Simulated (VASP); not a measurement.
# BePd (Cmcm) in VASP: notebook

Runs on BePd. Level: PBEsol. Tasks: single point.

Everything below comes from runs of VASP 6.6.1. Logs are shortened: lines on timing, memory, paths and dates and some standing lists are left out, and cuts for length are marked.

### Step 1. The cell of the first run

Symmetry: Cmcm, No. 63, orthorhombic system. Conventional cell: a = 3.616 Å, b = 9.947 Å, c = 3.864 Å, α = 90.00°, β = 90.00°, γ = 90.00°. Be (site symmetry m2m) has 7 Pd at 2.73 to 2.83 Å and 8 Be at 3.41 to 3.62 Å within 3.7 Å. Pd (site symmetry m2m) has 2 Pd at 2.42 Å and 7 Be at 2.73 to 2.83 Å within 3.2 Å.

### Step 2. Single point, PBEsol (Sr replaced by Be, lengths x 0.822, strained)

INCAR

```
SYSTEM = BePd
  PREC = Accurate
  ENCUT = 520
  EDIFF = 1E-6
  ISMEAR = 0
  SIGMA = 0.1
  LREAL = .FALSE.
  LASPH = .TRUE.
  NELM = 100
  ALGO = Normal
  ISIF = 2
  LWAVE = .FALSE.
  LCHARG = .FALSE.
  GGA = PS
  NBANDS = 20
```

KPOINTS

```
regular mesh
0
G
  12 12 12
  0 0 0
```

POSCAR

```
BePd
1.0
    1.8081532439     -4.9732554853      0.0000000000
    1.8081532439      4.9732554853      0.0000000000
    0.0000000000      0.0000000000      3.8642412385
Be Pd
2 2
Direct
    0.8578443602      0.1421556398      0.7500000000
    0.1421556398      0.8578443602      0.2500000000
    0.5730250062      0.4269749938      0.7500000000
    0.4269749938      0.5730250062      0.2500000000
```

Potentials or basis: VASP PAW PBE potentials, release 64 (Be, Pd).

The run is started by

```console
$ cat potpaw_PBE.64/Be/POTCAR potpaw_PBE.64/Pd/POTCAR > POTCAR
$ mpirun -np 1 vasp_std > vasp.out
```

OUTCAR:

```text
SYSTEM = BePd
   PREC = Accurate
   ENCUT = 520
   EDIFF = 1E-6
   ISMEAR = 0
   LREAL = .FALSE.
   LASPH = .TRUE.
   NELM = 100
   ISIF = 2
   GGA = PS

 ion  position               nearest neighbor table
   1  0.858  0.142  0.750-   4 2.73   4 2.73   4 2.73   4 2.73   3 2.80   3 2.80   3 2.83
   2  0.142  0.858  0.250-   3 2.73   3 2.73   3 2.73   3 2.73   4 2.80   4 2.80   4 2.83
   3  0.573  0.427  0.750-   4 2.42   4 2.42   2 2.73   2 2.73   2 2.73   2 2.73   1 2.80   1 2.80
                             1 2.83
   4  0.427  0.573  0.250-   3 2.42   3 2.42   1 2.73   1 2.73   1 2.73   1 2.73   2 2.80   2 2.80
                             2 2.83

  LATTYP: Found a base centered orthorhombic cell.
 ALAT       =     3.6163064878
 B/A-ratio  =     2.7504612798
 C/A-ratio  =     1.0685602151

  Lattice vectors:

 A1 = (   1.8081532439,  -4.9732554853,   0.0000000000)
 A2 = (   1.8081532439,   4.9732554853,   0.0000000000)
 A3 = (   0.0000000000,   0.0000000000,   3.8642412385)

Analysis of symmetry for initial positions (statically):
=====================================================================
 Subroutine PRICEL returns:
 Original cell was already a primitive cell.

 Routine SETGRP: Setting up the symmetry group for a
 base centered orthorhombic supercell.

 Subroutine GETGRP returns: Found  8 space group operations
 (whereof  4 operations were pure point group operations)
 out of a pool of  8 trial point group operations.

The static configuration has the point symmetry C_2h.
 The point group associated with its full space group is D_2h.

Analysis of symmetry for dynamics (positions and initial velocities):
=====================================================================
 Subroutine PRICEL returns:
 Original cell was already a primitive cell.

 Routine SETGRP: Setting up the symmetry group for a
 base centered orthorhombic supercell.

 Subroutine GETGRP returns: Found  8 space group operations
 (whereof  4 operations were pure point group operations)
 out of a pool of  8 trial point group operations.

The dynamic configuration has the point symmetry C_2h.
 The point group associated with its full space group is D_2h.

 Subroutine INISYM returns: Found  8 space group operations
 (whereof  4 operations are pure point group operations),
 and found     1 'primitive' translations

----------------------------------------------------------------------------------------

                                     Primitive cell

  volume of cell :      69.4977

  direct lattice vectors                    reciprocal lattice vectors
     1.808153244 -4.973255485  0.000000000     0.276525235 -0.100537767  0.000000000
     1.808153244  4.973255485  0.000000000     0.276525235  0.100537767  0.000000000
     0.000000000  0.000000000  3.864241239     0.000000000  0.000000000  0.258783015

  length of vectors
     5.291756634  5.291756634  3.864241239     0.294234682  0.294234682  0.258783015

  position of ions in fractional coordinates (direct lattice)
     0.857844360  0.142155640  0.750000000
     0.142155640  0.857844360  0.250000000
     0.573025006  0.426974994  0.750000000
     0.426974994  0.573025006  0.250000000

  ion indices of the primitive-cell ions
   primitive index   ion index
                 1           1
                 2           2
                 3           3
                 4           4

----------------------------------------------------------------------------------------

 KPOINTS: regular mesh

Automatic generation of k-mesh.
 Grid dimensions read from file:
 generate k-points for:   12   12   12

 Generating k-lattice:

  Cartesian coordinates                     Fractional coordinates (reciprocal lattice)
     0.023043770 -0.008378147  0.000000000     0.083333333  0.000000000  0.000000000
     0.023043770  0.008378147  0.000000000     0.000000000  0.083333333  0.000000000
     0.000000000  0.000000000  0.021565251     0.000000000  0.000000000  0.083333333

  Length of vectors
     0.024519557  0.024519557  0.021565251

  Shift w.r.t. Gamma in fractional coordinates (k-lattice)
     0.000000000  0.000000000  0.000000000

 Subroutine IBZKPT returns following result:
 ===========================================

 Found    301 irreducible k-points:

 Following reciprocal coordinates:
            Coordinates               Weight
  0.000000  0.000000  0.000000      1.000000
  0.083333  0.000000  0.000000      4.000000
  0.166667  0.000000  0.000000      4.000000
  0.250000  0.000000  0.000000      4.000000
  0.333333  0.000000  0.000000      4.000000
  0.416667  0.000000  0.000000      4.000000
[... 16 lines left out ...]
  0.500000  0.166667  0.000000      4.000000
 -0.416667  0.166667  0.000000      4.000000
 [... further k-points ...]
   k-points           NKPTS =    301   k-points in BZ     NKDIM =    301   number of bands    NBANDS=     20
   number of dos      NEDOS =    301   number of ions     NIONS =      4
   total plane-waves  NPLWV =  48000
   dimension x,y,z NGX =    40 NGY =   40 NGZ =   30
   dimension x,y,z NGXF=    80 NGYF=   80 NGZF=   60
   ions per type =               2   2
   NGX,Y,Z   is equivalent  to a cutoff of  12.57, 12.57, 12.91 a.u.
   NGXF,Y,Z  is equivalent  to a cutoff of  25.13, 25.13, 25.81 a.u.
 SYSTEM =  BePd
   PREC   = accura    normal or accurate (medium, high low for compatibility)
   ISTART =      0    job   : 0-new  1-cont  2-samecut
   ICHARG =      2    charge: 1-file 2-atom 10-const
   ISPIN  =      1    spin polarized calculation?
   LNONCOLLINEAR =      F non collinear calculations
   LSORBIT =      F    spin-orbit coupling
   LASPH  =      T    aspherical Exc in radial PAW
   ENCUT  =  520.0 eV  38.22 Ry    6.18 a.u.   9.84  9.84  7.18*2*pi/ulx,y,z
   NELM   =    100;   NELMIN=  2; NELMDL= -5     # of ELM steps
   EDIFF  = 0.1E-05   stopping-criterion for ELM
   LREAL  =      F    real-space projection
   EDIFFG = 0.1E-04   stopping-criterion for IOM
   NSW    =      0    number of steps for IOM
   IBRION =     -1    ionic relax: 0-MD 1-quasi-New 2-CG
   NFREE  =      0    steps in history (QN), initial steepest desc. (CG)
   ISIF   =      2    stress and relaxation
   ISYM   =      2    0-nonsym 1-usesym 2-fastsym
   POTIM  = 0.5000    time-step for ionic-motion
   TEBEG  =    0.0;   TEEND  =   0.0 temperature during run
   PSTRESS=    0.0 pullay stress
   NELECT =      24.0000    total number of electrons
   NUPDOWN=      -1.0000    fix difference up-down
   EMIN   =  10.00;   EMAX   =-10.00  energy-range for DOS
   EFERMI =   0.00;   METHOD = LEGACY
   ISMEAR =     0;   SIGMA  =   0.10  broadening in eV -4-tet -1-fermi 0-gaus
   EFERMI_NEDOS =   21; number of points for ismear=-14 and -15
   IALGO  =     38    algorithm
   IMIX   =      4    mixing-type and parameters
     AMIX     =   0.40;   BMIX     =  1.00
     AMIX_MAG =   1.60;   BMIX_MAG =  1.00
  volume/ion in A,a.u.               =      17.37       117.25
  Fermi-wavevector in a.u.,A,eV,Ry     =   1.148564  2.170471 17.948793  1.319199
  Thomas-Fermi vector in A             =   2.285238
   LORBIT       =      0    0 simple, 1 ext, 2 COOP (PROOUT), +10 PAW based schemes
   GGA     = PS    functional components
   LHFCALC =     F    Hartree Fock is set to
   AEXX    =    0.0000 exact exchange contribution
   IVDW    =     0    specifies the selected vdW correction
   LEPSILON=     F    determine dielectric tensor
   LRPA    =     F    only Hartree local field effects (RPA)
 non-spin polarized calculation
 Gauss-broadening in eV      SIGMA  =   0.10
  energy-cutoff  :      520.00
  volume of cell :       69.50
 maximum number of plane-waves:      1894
   NGX = 19   NGY = 19   NGZ = 15

 number of electron      24.0000003 magnetization

 Free energy of the ion-electron system (eV)
  ---------------------------------------------------
  ext. energy  EPLUGINS =         0.00000000
  ---------------------------------------------------
  free energy    TOTEN  =       -17.64003326 eV

  energy without entropy =      -17.63321522  energy(sigma->0) =      -17.63662424

 E-fermi :   4.6405     XC(G=0): -10.2467

 val. band max:        4.6253897380   @ k =  -0.0833   0.0833   0.2500
 cond. band min:       4.6464039774   @ k =  -0.3333   0.3333   0.4167
 fundamental gap:      0.0210142393
 Fermi energy:         4.6404704071

 k-point     1 :       0.0000    0.0000    0.0000
  band No.  band energies     occupation
      1      -2.2402      2.00000
      2      -0.1388      2.00000
      3       0.5603      2.00000
      4       0.8466      2.00000
      5       1.5163      2.00000
      6       2.0730      2.00000
[... 12 lines left out ...]
     19      12.1289      0.00000
     20      13.6176      0.00000

 k-point     2 :       0.0833    0.0000    0.0000
  band No.  band energies     occupation
      1      -2.1531      2.00000
      2      -0.1204      2.00000
      3       0.5668      2.00000
      4       0.8545      2.00000
      5       1.4501      2.00000
      6       1.9153      2.00000
[... 12 lines left out ...]
     19      12.0524      0.00000
     20      14.0078      0.00000

 k-point     3 :       0.1667    0.0000    0.0000
  band No.  band energies     occupation
      1      -1.8971      2.00000
      2      -0.0674      2.00000
      3       0.5845      2.00000
      4       0.8690      2.00000
      5       1.2839      2.00000
      6       1.7205      2.00000
[... 12 lines left out ...]
     19      11.8502      0.00000
     20      14.2068      0.00000

 k-point     4 :       0.2500    0.0000    0.0000
  band No.  band energies     occupation
      1      -1.4905      2.00000
      2       0.0123      2.00000
      3       0.6089      2.00000
      4       0.8641      2.00000
      5       1.0844      2.00000
      6       1.5871      2.00000
[... 12 lines left out ...]
     19      11.6156      0.00000
     20      13.6292      0.00000

 k-point     5 :       0.3333    0.0000    0.0000
  band No.  band energies     occupation
      1      -0.9757      2.00000
      2       0.1038      2.00000
      3       0.6335      2.00000
      4       0.8148      2.00000
      5       0.9082      2.00000
      6       1.5284      2.00000
[... 12 lines left out ...]
     19      11.5902      0.00000
     20      12.9895      0.00000

 k-point     6 :       0.4167    0.0000    0.0000
  band No.  band energies     occupation
      1      -0.4529      2.00000
      2       0.1805      2.00000
      3       0.6518      2.00000
      4       0.7184      2.00000
      5       0.7905      2.00000
      6       1.4784      2.00000
[... 12 lines left out ...]
     19      11.8460      0.00000
     20      12.5184      0.00000

 k-point     7 :       0.5000    0.0000    0.0000
  band No.  band energies     occupation
      1      -0.1818      2.00000
      2       0.2074      2.00000
      3       0.6415      2.00000
      4       0.6587      2.00000
      5       0.7494      2.00000
      6       1.4364      2.00000
[... 12 lines left out ...]
     19      12.0151      0.00000
     20      12.3577      0.00000
[... 277 lines left out ...]
 k-point    20 :       0.2500    0.1667    0.0000
  band No.  band energies     occupation
      1      -0.5924      2.00000
      2       0.1720      2.00000
      3       0.6387      2.00000
      4       0.7552      2.00000
      5       0.7964      2.00000
      6       1.3468      2.00000
[... 12 lines left out ...]
     19      11.6977      0.00000
     20      12.4934      0.00000

 k-point    21 :       0.3333    0.1667    0.0000
  band No.  band energies     occupation
      1      -0.1703      2.00000
      2       0.2070      2.00000
      3       0.6414      2.00000
      4       0.6601      2.00000
      5       0.7693      2.00000
      6       1.1605      2.00000
[... 12 lines left out ...]
     19      12.0444      0.00000
     20      12.1054      0.00000

 k-point    22 :       0.4167    0.1667    0.0000
  band No.  band energies     occupation
      1      -0.1780      2.00000
      2       0.1820      2.00000
      3       0.6444      2.00000
      4       0.6800      2.00000
      5       0.8137      2.00000
      6       1.0867      2.00000
[... 12 lines left out ...]
     19      11.9617      0.00000
     20      12.4631      0.00000

 k-point    23 :       0.5000    0.1667    0.0000
  band No.  band energies     occupation
      1      -0.6127      2.00000
      2       0.1059      2.00000
      3       0.6444      2.00000
      4       0.7738      2.00000
      5       0.9243      2.00000
      6       1.1243      2.00000
[... 12 lines left out ...]
     19      12.1581      0.00000
     20      12.5295      0.00000

 k-point    24 :      -0.4167    0.1667    0.0000
  band No.  band energies     occupation
      1      -1.1397      2.00000
      2       0.0112      2.00000
      3       0.6330      2.00000
      4       0.8155      2.00000
      5       1.0922      2.00000
      6       1.2173      2.00000
[... 12 lines left out ...]
     19      12.0147      0.00000
     20      13.0640      0.00000

 [... further k-points ...]

------------------------ aborting loop because EDIFF is reached ----------------------------------------

  FORCE on cell =-STRESS in cart. coord.  units (eV):
  Direction    XX          YY          ZZ          XY          YZ          ZX
  --------------------------------------------------------------------------------------
  -------------------------------------------------------------------------------------
  Total      -10.4252543     -7.3684378     -2.6838119      0.0000000      0.0000000      0.0000000
  in kB     -240.3405270   -169.8696412    -61.8717536      0.0000000      0.0000000      0.0000000
  external PRESSURE =    -157.3606406 kB  Pullay stress =       0.0000000 kB

 VOLUME and BASIS-vectors are now :
 -----------------------------------------------------------------------------
  energy-cutoff  :      520.00
  volume of cell :       69.50
      direct lattice vectors                 reciprocal lattice vectors
     1.808153244 -4.973255485  0.000000000     0.276525235 -0.100537767  0.000000000
     1.808153244  4.973255485  0.000000000     0.276525235  0.100537767  0.000000000
     0.000000000  0.000000000  3.864241239     0.000000000  0.000000000  0.258783015

 POSITION                                       TOTAL-FORCE (eV/Angst)
 -----------------------------------------------------------------------------------
      1.80815     -3.55930      2.89818         0.000000     -0.445863      0.000000
      1.80815      3.55930      0.96606         0.000000      0.445863      0.000000
      1.80815     -0.72634      2.89818         0.000000     -2.665070      0.000000
      1.80815      0.72634      0.96606         0.000000      2.665070     -0.000000
 -----------------------------------------------------------------------------------
    total drift:                                0.000000      0.000000     -0.000000

  FREE ENERGIE OF THE ION-ELECTRON SYSTEM (eV)
  ---------------------------------------------------
  free  energy   TOTEN  =       -17.6400332556 eV

  energy  without entropy=      -17.6332152238  energy(sigma->0) =      -17.63662424
```

Wall time 4.8 min (1 thread of AMD EPYC 7R13 (Zen 3), shared host); peak memory 0.47 GiB.

What came out:

- Free energy: -17.6400 eV
- Pressure: -15.7 GPa
- Largest force: 2.665 eV/Å
- Band gap on the k mesh: zero (bands 12 and 13 overlap by 1.83 eV)

Forces in eV/Å, atoms in the order of the input:
```
Be   0.000 -0.446  0.000
Be   0.000  0.446  0.000
Pd   0.000 -2.665  0.000
Pd   0.000  2.665  0.000
```

Stress tensor (GPa, compression positive):
```
-24.03   0.00   0.00
  0.00 -16.99   0.00
  0.00   0.00  -6.19
```

Caveat: the cell differs from its parent crystal (Sr replaced by Be, lengths x 0.822, strained); the stress differs along the axes, from -24 to -6 GPa; the PAW data sets were made with another functional, which shifts forces and pressure a little.

[end of part 1 of 2]

The gap in the log of VASP goes by the Fermi energy; the results here count the filled bands.